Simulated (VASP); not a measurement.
# Lattice of YPd3 across functionals and dispersion corrections, part 3 of 3

How close do the usual functionals, with and without dispersion, come to the cell of YPd3? The start is a cell from a database of measured crystal structures.

VASP 6.6.1, plane waves and PAW; the level of theory is named at each step.

Still holding for the runs below: This run has no spin polarisation. Its electron count is odd, so without a moment it is a metal by construction. The k-mesh is coarse for a metal.

So far. Step 3 (Relaxation with LDA): It ends at 16.25 Å³/atom, -3.8 % from the start, with -0.09 GPa left. The conventional cell has a = 4.021 Å. Step 4 (Relaxation with PBE): It ends at 17.58 Å³/atom, +4.1 % from the start, with 0.00 GPa left. The conventional cell has a = 4.128 Å.

### Step 5. Relaxation with r2SCAN (continued)

Level of this step: r2SCAN; plane waves and PAW (Y_sv, Pd) (VASP).

Parts of OUTCAR (step 5):

```text
  Total        0.0067780      0.0067780      0.0067780     -0.0000000      0.0000000     -0.0000000
  in kB        0.1575248      0.1575248      0.1575248     -0.0000000      0.0000000     -0.0000000
  external PRESSURE =       0.1575248 kB  Pullay stress =       0.0000000 kB

 POSITION                                       TOTAL-FORCE (eV/Angst)
 -----------------------------------------------------------------------------------
      0.00000      0.00000      0.00000        -0.000000      0.000000      0.000000
      0.00000      2.05018      2.05018         0.000000      0.000000      0.000000
      2.05018      0.00000      2.05018        -0.000000      0.000000      0.000000
      2.05018      2.05018     -0.00000        -0.000000      0.000000      0.000000
 -----------------------------------------------------------------------------------
    total drift:                                0.000000      0.000000     -0.000000

  FREE ENERGIE OF THE ION-ELECTRON SYSTEM (eV)
  ---------------------------------------------------
  free  energy   TOTEN  =       -92.6741115033 eV

  energy  without entropy=      -92.6553321179  energy(sigma->0) =      -92.66472181

[... 2 parts as in an earlier step ...]

[... 2 further parts left out ...]
[key lines of the parts left out:]
E-fermi :   7.6385
```

Step by step:

```csv
step,energy less that of the first step (eV),largest force (eV/Å),pressure (GPa),volume (Å³)
1,0.0000,0.0000,2.89,67.57
2,0.0043,0.0000,-3.08,70.59
3,-0.0121,0.0000,0.02,68.94
```

```csv
"conventional cell, symmetrised",before,after,change
a (Å),4.073,4.100,+0.7 %
b (Å),4.073,4.100,+0.7 %
c (Å),4.073,4.100,+0.7 %
volume (Å³/atom),16.89,17.23,+2.0 %
```

Final coordinates:

```cif
data_structure
_symmetry_space_group_name_H-M 'P 1'
_symmetry_Int_Tables_number 1
_cell_length_a 4.1004
_cell_length_b 4.1004
_cell_length_c 4.1004
_cell_angle_alpha 90.000
_cell_angle_beta 90.000
_cell_angle_gamma 90.000
_cell_volume 68.94
loop_
_atom_site_label
_atom_site_type_symbol
_atom_site_fract_x
_atom_site_fract_y
_atom_site_fract_z
_atom_site_occupancy
Y1 Y 0.00000 0.00000 0.00000 1
Pd2 Pd 0.00000 0.50000 0.50000 1
Pd3 Pd 0.50000 0.00000 0.50000 1
Pd4 Pd 0.50000 0.50000 0.00000 1
```

It ends at 17.23 Å³/atom, +2.0 % from the start, with 0.02 GPa left. The conventional cell has a = 4.100 Å.

### Step 6. Relaxation with PBEsol + D3(BJ)

This step: PBEsol with D3(BJ); plane waves and PAW (Y_sv, Pd) (VASP 6.6.1).

A dispersion term adds the long-range attraction that semilocal functionals lack. D3 with Becke-Johnson damping keeps a finite attraction at short range.

File INCAR:

```
SYSTEM = YPd3
PREC = Accurate
ENCUT = 520
EDIFF = 1E-06
NELM = 100
ISMEAR = -1
SIGMA = 0.05
LREAL = .FALSE.
ALGO = Normal
GGA = PS
IVDW = 12
NBANDS = 26
LASPH = .TRUE.
LORBIT = 11
LWAVE = .FALSE.
LCHARG = .FALSE.
KPAR = 2
IBRION = 2
NSW = 60
ISIF = 3
EDIFFG = -0.01
```

File POSCAR:

```
YPd3
1.0
    4.0730000000      0.0000000000      0.0000000000
    0.0000000000      4.0730000000      0.0000000000
    0.0000000000      0.0000000000      4.0730000000
Y Pd
1 3
Direct
    0.0000000000      0.0000000000      0.0000000000
    0.0000000000      0.5000000000      0.5000000000
    0.5000000000      0.0000000000      0.5000000000
    0.5000000000      0.5000000000      0.0000000000
```

File KPOINTS:

```
Automatic mesh
0
Gamma
6 6 6
0 0 0
```

Potentials, in the order of the species: Y_sv and Pd (PBE family, release 64).

Command:

```bash
mpirun -np 2 vasp_std
```

Log:

```text
[banner, memory and clock lines left out]
running    2 mpi-ranks, on    1 nodes
[...]
[... a notice as in an earlier step ...]

 LDA part: xc-table for (Slater+PW92), standard interpolation
 POSCAR, INCAR and KPOINTS ok, starting setup
[...]
entering main loop
       N       E                     dE             d eps       ncg     rms          rms(c)
[... 13 cycles as in an earlier step ...]
   1 F= -.30493494E+02 E0= -.30480738E+02  d E =-.304935E+02
[... from here on, the cycles between the ionic steps are left out ...]
   2 F= -.30433828E+02 E0= -.30421104E+02  d E =0.596659E-01
   3 F= -.30576664E+02 E0= -.30563659E+02  d E =-.831700E-01
   4 F= -.30576670E+02 E0= -.30563663E+02  d E =-.831760E-01
[...]
reached required accuracy - stopping structural energy minimisation
```

The job ended after 29 s (2 MPI ranks of Intel Xeon 6975P-C (Granite Rapids), shared host; peak memory 0.41 GiB).

OUTCAR, selected parts (step 6):

```text
 Edisp (eV)   -2.49081

 Edisp (eV)   -2.49340

  Total       0.02963     0.02963     0.02963     0.00000    -0.00000     0.00000
  in kB       0.74009     0.74009     0.74009     0.00000    -0.00000     0.00000
  external pressure =        0.74 kB  Pullay stress =        0.00 kB

 POSITION                                       TOTAL-FORCE (eV/Angst)
 -----------------------------------------------------------------------------------
      0.00000      0.00000      0.00000         0.000000     -0.000000      0.000000
     -0.00000      2.00151      2.00151        -0.000000     -0.000000      0.000000
      2.00151      0.00000      2.00151         0.000000      0.000000      0.000000
      2.00151      2.00151     -0.00000         0.000000     -0.000000      0.000000
 -----------------------------------------------------------------------------------
    total drift:                                0.000000      0.000000     -0.000000

  FREE ENERGIE OF THE ION-ELECTRON SYSTEM (eV)
  ---------------------------------------------------
  free  energy   TOTEN  =       -30.5766702425 eV

  energy  without entropy=      -30.5506552126  energy(sigma->0) =      -30.56366273

[... 2 parts as in an earlier step ...]

[... 2 further parts left out ...]
[key lines of the parts left out:]
E-fermi :   8.3572
```

Dispersion corrections of this kind ignore metallic screening and tend to overbind metals.

It ends at 16.04 Å³/atom, -5.1 % from the start, with 0.07 GPa left. The conventional cell has a = 4.003 Å. Against plain PBEsol, the dispersion term moves a by -1.3 %.

### Step 7. The cells as a table

This step: relaxed cells at several levels; plane waves and PAW (VASP 6.6.1).

No new run; the numbers come from the runs before.

Lengths are those of the conventional cell; cost is the wall time of each run, as given at its step, times its ranks, without the set-up around it. Results by level, by row:

```csv
level,volume (Å³/atom),change from the start (%),a (Å),cost (core minutes)
PBEsol,16.68,-1.2,4.056,0.8
LDA,16.25,-3.8,4.021,0.653
PBE,17.58,4.1,4.128,0.8
r2SCAN,17.23,2,4.1,2.5
PBEsol + D3(BJ),16.04,-5.1,4.003,0.967
```

### Step 8. What came out

| Item | Value |
| --- | --- |
| volume, PBEsol | 16.68 Å³/atom |
| volume, LDA | 16.25 Å³/atom |
| volume, PBE | 17.58 Å³/atom |
| volume, r2SCAN | 17.23 Å³/atom |
| volume, PBEsol + D3(BJ) | 16.04 Å³/atom |

What this shows: For YPd3 the levels give volumes between 16.04 Å³/atom (PBEsol + D3(BJ)) and 17.58 Å³/atom (PBE), a spread of 9.7 %, while the cost of the finished runs spans a factor of 3.8. Against the volume of the start, a cell from experiment, PBEsol comes nearest (-1.2 %) and PBEsol + D3(BJ) lies farthest (-5.1 %); thermal expansion is in that cell alone. Within 2 % of it: PBEsol. The costs hold the number of ionic steps as well as the price of the functional. Adding D3(BJ) to PBEsol changes the volume by -3.9 % (a by -1.3 %). Pairwise corrections of the D and TS kind ignore the screening in a metal, so they may overbind here. Within 0.02 Å all end in space group Pm-3m; the runs can't lower the symmetry of the start. The k-sampling is coarse for a metal, so the Fermi level, pressures and the shape of the cell carry errors. Each is a single relaxation on the plane waves of the start cell, so larger changes of volume carry a basis-set error that was not tested here. Zero-point and thermal expansion are not included.

[Lines on the potential files, build, host, timing and source positions are cut from VASP's logs without a mark.]

[Logs are printed without paths, hosts, clocks, repeated set-up lines and the standing remarks that a program may print on its own settings, such as how far it seeks lower states.]

[Hosts, paths, dates, database ids (printed as entryN), source tags and the programs' standing remarks are cut or masked in the printed files.]

[A measured line is paired with the nearest computed mode of its activity, which favours agreement.]

[In band tables of VASP the shares of atoms and orbitals are scaled to a sum of 1 inside the atoms' spheres.]
